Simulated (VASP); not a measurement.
# VASP on CoSn: levels and jobs varied, part 4 of 4

How do the results for CoSn move with the method? The start is a computed cell from the Materials Project.

VASP 6.6.1, plane waves and PAW; the level of theory is named at each step.

So far, pressure (GPa): step 2 (reference run, PBE) 3.71; step 3 (full relaxation (AM05, cell expanded, through ASE)) 0.0557.

## 4. Relaxing cell and atoms (PBE + D3 + SOC, through ASE) (continued)

Level of this step: PBE with D3, spin-orbit coupling, spin-polarised from a ferrimagnetic start; plane waves and PAW (Sn_d, Co) (VASP).

Step by step:

| step | energy less that of the first step (eV) | largest force (eV/Å) | pressure (GPa) | volume (Å³) |
| --- | --- | --- | --- | --- |
| 1 | 0.0000 | 0.2399 | -0.37 | 99.81 |
| 2 | -0.0515 | 0.1047 | 0.25 | 99.22 |
| 3 | -0.0518 | 0.1359 | 0.32 | 99.16 |
| 4 | -0.0538 | 0.0581 | -0.34 | 99.62 |
| 5 | -0.0538 | 0.0620 | -0.25 | 99.60 |
| 6 | -0.0538 | 0.0592 | -0.32 | 99.61 |
| 7 | -0.0543 | 0.0045 | 0.10 | 99.27 |
| 8 | -0.0543 | 0.0173 | 0.01 | 99.36 |
| 9 | -0.0544 | 0.0098 | 0.04 | 99.35 |

| cell as run | before | after | change |
| --- | --- | --- | --- |
| a (Å) | 5.288 | 5.239 | -0.9 % |
| b (Å) | 5.153 | 5.234 | +1.6 % |
| c (Å) | 4.191 | 4.182 | -0.2 % |
| α (°) | 90.22 | 90.00 | -0.2 % |
| β (°) | 88.36 | 90.00 | +1.8 % |
| γ (°) | 119.03 | 119.97 | +0.8 % |
| volume (Å³/atom) | 16.63 | 16.56 | -0.5 % |

Final coordinates:

```xyz
6
Lattice="5.2380 -0.0798 -0.0737 -2.5452 4.5735 0.0101 0.0593 0.0237 4.1816" Properties=species:S:1:pos:R:3 pbc="T T T"
Sn    0.0000    0.0000    0.0000
Sn    0.0775    3.0337    2.0729
Sn    2.6748    1.4837    2.0451
Co    2.6190   -0.0399   -0.0368
Co    1.3464    2.2469   -0.0318
Co   -1.2726    2.2868    0.0050
```

Numbers from this step:

```yaml
bands: 84
irreducible_k_points: 64
free_energy_toten: -35.26 eV
energy_at_zero_smearing: -35.26 eV
fermi_energy: 10.36 eV
pressure: 0.04105 GPa
scf_cycles_over_all_ionic_steps: 85
```

The spin moment in the PAW sphere vanishes on all atoms.

The orbital moment vanishes on all atoms.

On-site spin-orbit energy by atom:

| atom | on-site spin-orbit energy (eV) |
| --- | --- |
| Sn1 | -0.105 |
| Sn2 | -0.105 |
| Sn3 | -0.105 |
| Co4 | -0.017 |
| Co5 | -0.017 |
| Co6 | -0.017 |

It ends with a largest force of 0.010 eV/Å and a pressure of 0.04 GPa.

## 5. Full relaxation (LAK + SOC, through ASE)

This step: LAK, spin-orbit coupling, spin-polarised from a ferromagnetic start; plane waves and PAW (Sn_d, Co) (VASP 6.6.1).

Properties are meant for the cell that this level of theory prefers, so cell and atoms are relaxed first (ISIF = 3) until forces and stress are small; EDIFFG sets the threshold. LAK is a meta-GGA built to open gaps without exact exchange.

run.py

```python
import numpy as np
from ase.calculators.vasp import Vasp
from ase.io import read

atoms = read('CoSn.cif')

calc = Vasp(
    pp='PBE',
    prec='Accurate',
    encut=400,
    ediff=1e-06,
    nelm=100,
    ismear=1,
    sigma=0.2,
    lreal=False,
    algo='Normal',
    metagga='LAK',
    lasph=True,
    lnoncollinear=True,
    nbands=84,
    gga_compat=False,
    lsorbit=True,
    lorbmom=True,
    isym=-1,
    lmaxmix=4,
    lorbit=11,
    lwave=False,
    lcharg=False,
    kpar=2,
    ibrion=2,
    nsw=60,
    isif=3,
    ediffg=-0.01,
    pp_version='64',
    setups={'Sn': '_d', 'Co': ''},
    kpts=(4, 4, 5),
    gamma=True,
    txt='vasp.out',
    custom={'MAGMOM': '0 0 0 0 0 0 0 0 0 1.155 1.155 1.155 1.155 1.155 1.155 1.155 1.155 1.155'},
)
atoms.calc = calc

print("energy (eV):", round(atoms.get_potential_energy(), 6))
print("Fermi level (eV):", round(calc.get_fermi_level(), 4))
print("forces (eV/A):")
print(np.round(atoms.get_forces(), 4))
print("stress (GPa, Voigt, tension positive):", np.round(atoms.get_stress() * 160.21766, 3))
print("cell (A, degrees):", np.round(atoms.cell.cellpar(), 4))
print("volume (A^3):", round(atoms.get_volume(), 4))
print("positions:")
print(np.round(atoms.get_scaled_positions(), 5))
```

CoSn.cif

```cif
data_CoSn
_cell_length_a 5.24603993
_cell_length_b 5.24603993
_cell_length_c 4.18759030
_cell_angle_alpha 90.00000000
_cell_angle_beta 90.00000000
_cell_angle_gamma 120.00000000
_space_group_name_H-M_alt 'P1'
_space_group_name_Hall 'P 1'
_space_group_IT_number 1
loop_
_space_group_symop_operation_xyz
'x,y,z'
loop_
_atom_site_label
_atom_site_type_symbol
_atom_site_symmetry_multiplicity
_atom_site_Wyckoff_symbol
_atom_site_fract_x
_atom_site_fract_y
_atom_site_fract_z
_atom_site_occupancy
Sn1 Sn 1 a 0.0000000000 0.0000000000 0.0000000000 1
Sn2 Sn 1 a 0.3333333333 0.6666666667 0.5000000000 1
Sn3 Sn 1 a 0.6666666667 0.3333333333 0.5000000000 1
Co1 Co 1 a 0.5000000000 0.0000000000 0.0000000000 1
Co2 Co 1 a 0.5000000000 0.5000000000 0.0000000000 1
Co3 Co 1 a 0.0000000000 0.5000000000 0.0000000000 1
```

Potentials, in the order of the species: Sn_d and Co (PBE family, release 64).

Command:

```console
$ export ASE_VASP_COMMAND="mpirun -np 2 vasp_ncl"
$ python run.py
```

Run time: 18 min. Hardware: 2 MPI ranks of Intel Xeon 6975P-C (Granite Rapids), shared host.

The INCAR that ASE wrote:

```
ENCUT = 400.000000
SIGMA = 0.200000
EDIFF = 1.00e-06
EDIFFG = -1.00e-02
ALGO = Normal
METAGGA = LAK
PREC = Accurate
IBRION = 2
ISIF = 3
ISMEAR = 1
ISYM = -1
KPAR = 2
LMAXMIX = 4
LORBIT = 11
NBANDS = 84
NELM = 100
NSW = 60
LASPH = .TRUE.
LCHARG = .FALSE.
LWAVE = .FALSE.
LSORBIT = .TRUE.
LNONCOLLINEAR = .TRUE.
GGA_COMPAT = .FALSE.
LORBMOM = .TRUE.
LREAL = .FALSE.
MAGMOM = 0 0 0 0 0 0 0 0 0 1.155 1.155 1.155 1.155 1.155 1.155 1.155 1.155 1.155  # <Custom ASE key>
```

The KPOINTS that ASE wrote:

```
KPOINTS created by Atomic Simulation Environment
0
Gamma
4 4 5
0 0 0
```

vasp.out:

```text

```

The run was cut off at its time limit.

More ranks or a longer limit would be the way on.

## 6. What came out

- pressure (PBE, 6×6×7 mesh, ferromagnetic start): 3.71 GPa
- moment of the cell (PBE, 6×6×7 mesh, ferromagnetic start): 0 μB
- relaxed volume (AM05, 5×5×5 mesh, cell expanded, ferrimagnetic start): 16.30 Å³/atom
- relaxed conventional cell a, b, c (AM05, 5×5×5 mesh, cell expanded, ferrimagnetic start): 5.205, 5.205, 4.169 Å; angles 90.0, 90.0, 120.0°
- space group after relaxing, within 0.02 Å (AM05, 5×5×5 mesh, cell expanded, ferrimagnetic start): P6/mmm (No. 191)
- relaxed volume (PBE + D3 + SOC, 4×4×4 mesh, cell strained, ferrimagnetic start): 16.56 Å³/atom
- relaxed conventional cell a, b, c (PBE + D3 + SOC, 4×4×4 mesh, cell strained, ferrimagnetic start): 5.237, 5.237, 4.182 Å; angles 90.0, 90.0, 120.0°
- space group after relaxing, within 0.02 Å (lengths above averaged to it): P6/mmm (No. 191)

What this shows: Total energies from different functionals or data sets have different zeros and can't be compared. Full relaxation (AM05, cell expanded, through ASE): The cell shrank by 9.3 % in volume. Relaxing cell and atoms (PBE + D3 + SOC, cell strained, through ASE): The cell shrank by 0.5 % in volume. Relaxing cell and atoms (PBE + D3 + SOC, cell strained, through ASE): Of the on-site spin-orbit energy by atom, the largest in size is -0.105 eV, on Sn1; means by element: Sn -0.105, Co -0.017. The k-sampling is coarse for a metal, so the Fermi level, moments, pressures and the shape of the cell carry errors. Only the typed magnetic starts were tried, so the magnetic ground state may differ and with it the other results. No search among competing phases was made, and a listed structure need not be the one stable at ambient conditions. All values are for a static lattice at zero temperature.

[Lines on the potential files, build, host, timing and source positions are cut from VASP's logs without a mark.]

[Logs are printed without paths, hosts, clocks, repeated set-up lines and the standing remarks that a program may print on its own settings, such as how far it seeks lower states.]

[Hosts, paths, dates, database ids (printed as entryN), source tags and the programs' standing remarks are cut or masked in the printed files.]

[A measured line is paired with the nearest computed mode of its activity, which favours agreement.]

[In band tables of VASP the shares of atoms and orbitals are scaled to a sum of 1 inside the atoms' spheres.]
